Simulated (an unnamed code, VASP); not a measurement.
# Cross-check of Si54BC54 (start site: B_i (void)) between VASP and the unnamed code, part 2 of 2

Wanted: the spread between two codes on one cell, functional and k mesh. Of the first pair: The structure shown is the start of the unnamed-code relaxation below; VASP solves that cell, so the two are compared at the walk's first step.

VASP 6.6.1 and the unnamed code.

So far. Step 3 (VASP: single point, r2SCAN, start cell, pair 1): The run ends at a pressure of -0.16 GPa, with forces up to 4.1 eV/Å.

### 4. Side by side

Known differences besides the potentials themselves: VASP keeps PBE cores, the unnamed code makes them for the functional; fixed occupations in the unnamed code, narrow Gaussian smearing in VASP; the cutoff is 500 eV in the unnamed code and 580 eV in VASP (PREC = Accurate, projectors in real space). Total energies have different zeros and are not compared.

Forces on 8 of the 109 atoms, those with the largest forces and the largest differences (eV/Å; atoms numbered as in POSCAR):

| atom | unnamed code x, y, z | VASP x, y, z |
| --- | --- | --- |
| Si2 | 3.342, 0.391, -1.315 | 3.327, 0.383, -1.309 |
| Si5 | -1.109, -1.010, 2.262 | -1.109, -1.009, 2.254 |
| Si11 | -0.304, -0.398, 2.579 | -0.305, -0.398, 2.570 |
| Si28 | 0.813, 1.665, -1.619 | 0.804, 1.657, -1.609 |
| Si29 | 2.463, 0.533, 2.079 | 2.451, 0.530, 2.073 |
| Si37 | -0.183, 1.283, 1.926 | -0.177, 1.282, 1.910 |
| Si38 | -3.337, -1.134, -2.199 | -3.321, -1.136, -2.190 |
| B109 | 0.215, 0.156, -3.389 | 0.213, 0.150, -3.396 |

The forces differ by 5.1 meV/Å r.m.s., which is 0.5 % of the r.m.s. force of 1.013 eV/Å (both taken over all components). VASP's last cycles still show a density residual of 5e-03, so its state may not be settled. The cell carries a charge of +1 e against a uniform background, so its pressure also hangs on how the neutralising background is counted, and in a defect's cell a gap may be the spacing between its levels.

### 5. The unnamed code: relaxation, r2SCAN

This run makes the geometry at which the two programs are then compared.

The structure compared here is the end of the unnamed-code relaxation.

This is the run of step 2 again, met here at its other cell.

### 6. VASP: single point, r2SCAN, relaxed atoms in a fixed cell, pair 2

The same cell, functional and mesh now go to VASP, with its own data sets.

Input file INCAR:

```
SYSTEM = Si54BC54
PREC = Accurate
ENCUT = 580
EDIFF = 1E-06
NELM = 120
ISMEAR = 0
SIGMA = 0.01
LREAL = Auto
ALGO = Normal
METAGGA = R2SCAN
LASPH = .TRUE.
NELECT = 434
NBANDS = 296
LORBIT = 11
LWAVE = .FALSE.
LCHARG = .FALSE.
ISIF = 2
ISYM = 0
GGA_COMPAT = .FALSE.
EFERMI = MIDGAP
LMIXTAU = .TRUE.
NCORE = 2
```

Input file POSCAR:

```
Si54BC54
1.0
    9.2359949308     -0.0000000029      0.0000000000
   -4.6179974629      7.9986062407      0.0000000000
    0.0000000000      0.0000000000     15.1078644000
Si C B
54 54 1
Direct
    0.1120950348      0.2216654978      0.8336008466
    0.2286608440      0.1050702096      0.3274774674
    0.2235319861      0.1102619482      0.6690446899
    0.1115666995      0.2221982842      0.1652792815
    0.0045504350      0.0091502948      0.5032780704
[... 2 atom lines left out ...]
    0.2293939126      0.4584454702      0.3274603065
    0.2234843262      0.4458274182      0.6690365402
[... 1 atom line left out ...]
    0.0044511993      0.3294637400      0.5034325947
[... 2 atom lines left out ...]
    0.2223087967      0.7783432078      0.3329971977
[... 2 atom lines left out ...]
    0.9999172820      0.6668860458      0.5019553660
[... 2 atom lines left out ...]
    0.5555377054      0.1115320948      0.3329956939
[... 2 atom lines left out ...]
    0.3338681136      0.0000602992      0.5023203960
[... 2 atom lines left out ...]
    0.5567297313      0.4452428160      0.3322620019
[... 2 atom lines left out ...]
    0.3246160958      0.3293766434      0.5033037037
[... 2 atom lines left out ...]
    0.5556926601      0.7781860854      0.3329898572
[... 2 atom lines left out ...]
    0.3338637492      0.6675630261      0.5023684362
[... 2 atom lines left out ...]
    0.8755161634      0.1045306932      0.3274920802
    0.8880239692      0.1103679235      0.6690208283
[... 1 atom line left out ...]
    0.6663470513      0.9999581845      0.5023414696
[... 2 atom lines left out ...]
    0.8885817819      0.4452469694      0.3323088333
[... 2 atom lines left out ...]
    0.6669916950      0.3339760409      0.5019492622
[... 2 atom lines left out ...]
    0.8886221560      0.7770815207      0.3322545833
[... 2 atom lines left out ...]
    0.6671874949      0.6666763551      0.5018565611
[... 2 atom lines left out ...]
    0.0046656087      0.0098910295      0.3750547021
    0.1119089547      0.2218989684      0.7090807822
    0.2228580980      0.1108861736      0.2062332621
    0.2250106403      0.1089449886      0.5451056715
[... 2 atom lines left out ...]
    0.0048607166      0.3290156935      0.3755872560
[... 1 atom line left out ...]
    0.2229745534      0.4454740148      0.2062076603
    0.2248404172      0.4496906061      0.5453461171
[... 2 atom lines left out ...]
    0.0006808462      0.6675964655      0.3752016273
[... 5 atom lines left out ...]
    0.3341831476      0.9997385096      0.3755624258
[... 5 atom lines left out ...]
    0.3238758300      0.3292693478      0.3749710820
[... 1 atom line left out ...]
    0.5552020483      0.4440630398      0.2082481971
    0.5534039208      0.4428668288      0.5420032202
[... 2 atom lines left out ...]
    0.3344087478      0.6697054493      0.3756035761
[... 5 atom lines left out ...]
    0.6642475770      0.9994864488      0.3756054845
[... 1 atom line left out ...]
    0.8883466295      0.1107983136      0.2062360015
    0.8843405279      0.1089454388      0.5452782413
[... 2 atom lines left out ...]
    0.6662503661      0.3331946742      0.3751973115
[... 1 atom line left out ...]
    0.8895939536      0.4442512657      0.2082654749
    0.8900855907      0.4437823958      0.5418432253
[... 2 atom lines left out ...]
    0.6662678370      0.6676300801      0.3752137525
[... 1 atom line left out ...]
    0.8896957463      0.7785465543      0.2082418596
    0.8909926976      0.7803862143      0.5420566297
[... 1 atom line left out ...]
    0.1113322660      0.2227860384      0.4040372361
```

Input file KPOINTS:

```
Points of the shifted mesh
1
Reciprocal
 0.2500000000  0.2500000000  0.2500000000 1
```

Potentials, in the order of the species: Si, C and B (PBE family, release 64).

Command:

```console
mpirun -np 8 vasp_std
```

Numbers of over 12 decimals in the logs are rounded to 6 here.

What it wrote:

```text
[banner, memory and clock lines left out]
running    8 mpi-ranks, on    1 nodes
[...]
[... a notice as in an earlier step ...]

 LDA part: xc-table for (None), standard interpolation
 POSCAR, INCAR and KPOINTS ok, starting setup
[...]
entering main loop
       N       E                     dE             d eps       ncg     rms          rms(c)
DAV:   1     0.121563103051E+04    0.12156E+04   -0.21865E+05   592   0.150E+03
DAV:   2    -0.105636186452E+04   -0.22720E+04   -0.21507E+04   728   0.257E+02
DAV:   3    -0.121526819215E+04   -0.15891E+03   -0.15726E+03   728   0.630E+01
DAV:   4    -0.121877859315E+04   -0.35104E+01   -0.34950E+01   720   0.102E+01
DAV:   5    -0.121887699366E+04   -0.98401E-01   -0.98215E-01   728   0.161E+00BRMIX: very serious problems
 the old and the new charge density differ
 old charge density:   435.00000 new  434.00000
    0.673E+01
DAV:   6    -0.111785674456E+04    0.10102E+03   -0.28743E+02   688   0.231E+01    0.376E+01
DAV:   7    -0.105822625347E+04    0.59630E+02   -0.20869E+01   720   0.822E+00    0.149E+01
DAV:   8    -0.111207583775E+04   -0.53850E+02   -0.14183E+01   616   0.770E+00    0.107E+01
DAV:   9    -0.108418765740E+04    0.27888E+02   -0.41270E+00   640   0.432E+00    0.496E+00
[...]
DAV:  23    -0.105924688579E+04    0.32922E-05   -0.33789E-06   544   0.440E-03    0.175E-02
DAV:  24    -0.105924690555E+04   -0.19757E-04   -0.52098E-06   624   0.577E-03    0.102E-02
DAV:  25    -0.105924690654E+04   -0.98706E-06   -0.15193E-06   416   0.316E-03
   1 F= -.10592469E+04 E0= -.10592469E+04  d E =0.000000E+00
```

Hardware: 8 MPI ranks of Intel Xeon 6975P-C (Granite Rapids), shared host.

From OUTCAR (step 6):

```text
  FREE ENERGIE OF THE ION-ELECTRON SYSTEM (eV)
  ---------------------------------------------------
  free  energy   TOTEN  =     -1059.2469065370 eV

  energy  without entropy=    -1059.2469065370  energy(sigma->0) =    -1059.24690654
```

The run ends at a pressure of -1.69 GPa, with forces up to 0.031 eV/Å.

### 7. Side by side

The two programs side by side:

| quantity | unnamed code | VASP | difference |
| --- | --- | --- | --- |
| gap on the k mesh (eV) | 1.420 | 1.427 | -0.007 |

The largest component of a force difference here is 20 meV/Å. A gap on the mesh is an upper bound, since the band edges may lie between its points. The cell carries a charge of +1 e against a uniform background, so its pressure also hangs on how the neutralising background is counted, and in a defect's cell a gap may be the spacing between its levels.

### 8. Summary of results

| Quantity | Value |
| --- | --- |
| r.m.s. force difference (single point, r2SCAN, start cell, pair 1) | 0.50 % of the r.m.s. force |
| difference in gap on the k mesh (single point, r2SCAN, relaxed atoms in a fixed cell, pair 2) | -0.0073 eV |

The r.m.s. force difference is 0.50 % of the r.m.s. force (single point, r2SCAN, start cell, pair 1), within the 3 % picked in this series as the mark of a large difference. How closely two codes agree says nothing of how well the functional describes the real material.

[Lines on the potential files, build, host, timing and source positions are cut from VASP's logs without a mark.]

[Logs are printed without paths, hosts, clocks, repeated set-up lines and the standing remarks that a program may print on its own settings, such as how far it seeks lower states.]

[Hosts, paths, dates, database ids (printed as entryN), source tags and the programs' standing remarks are cut or masked in the printed files.]

[VASP runs that did not converge can be left out without a line of their own.]
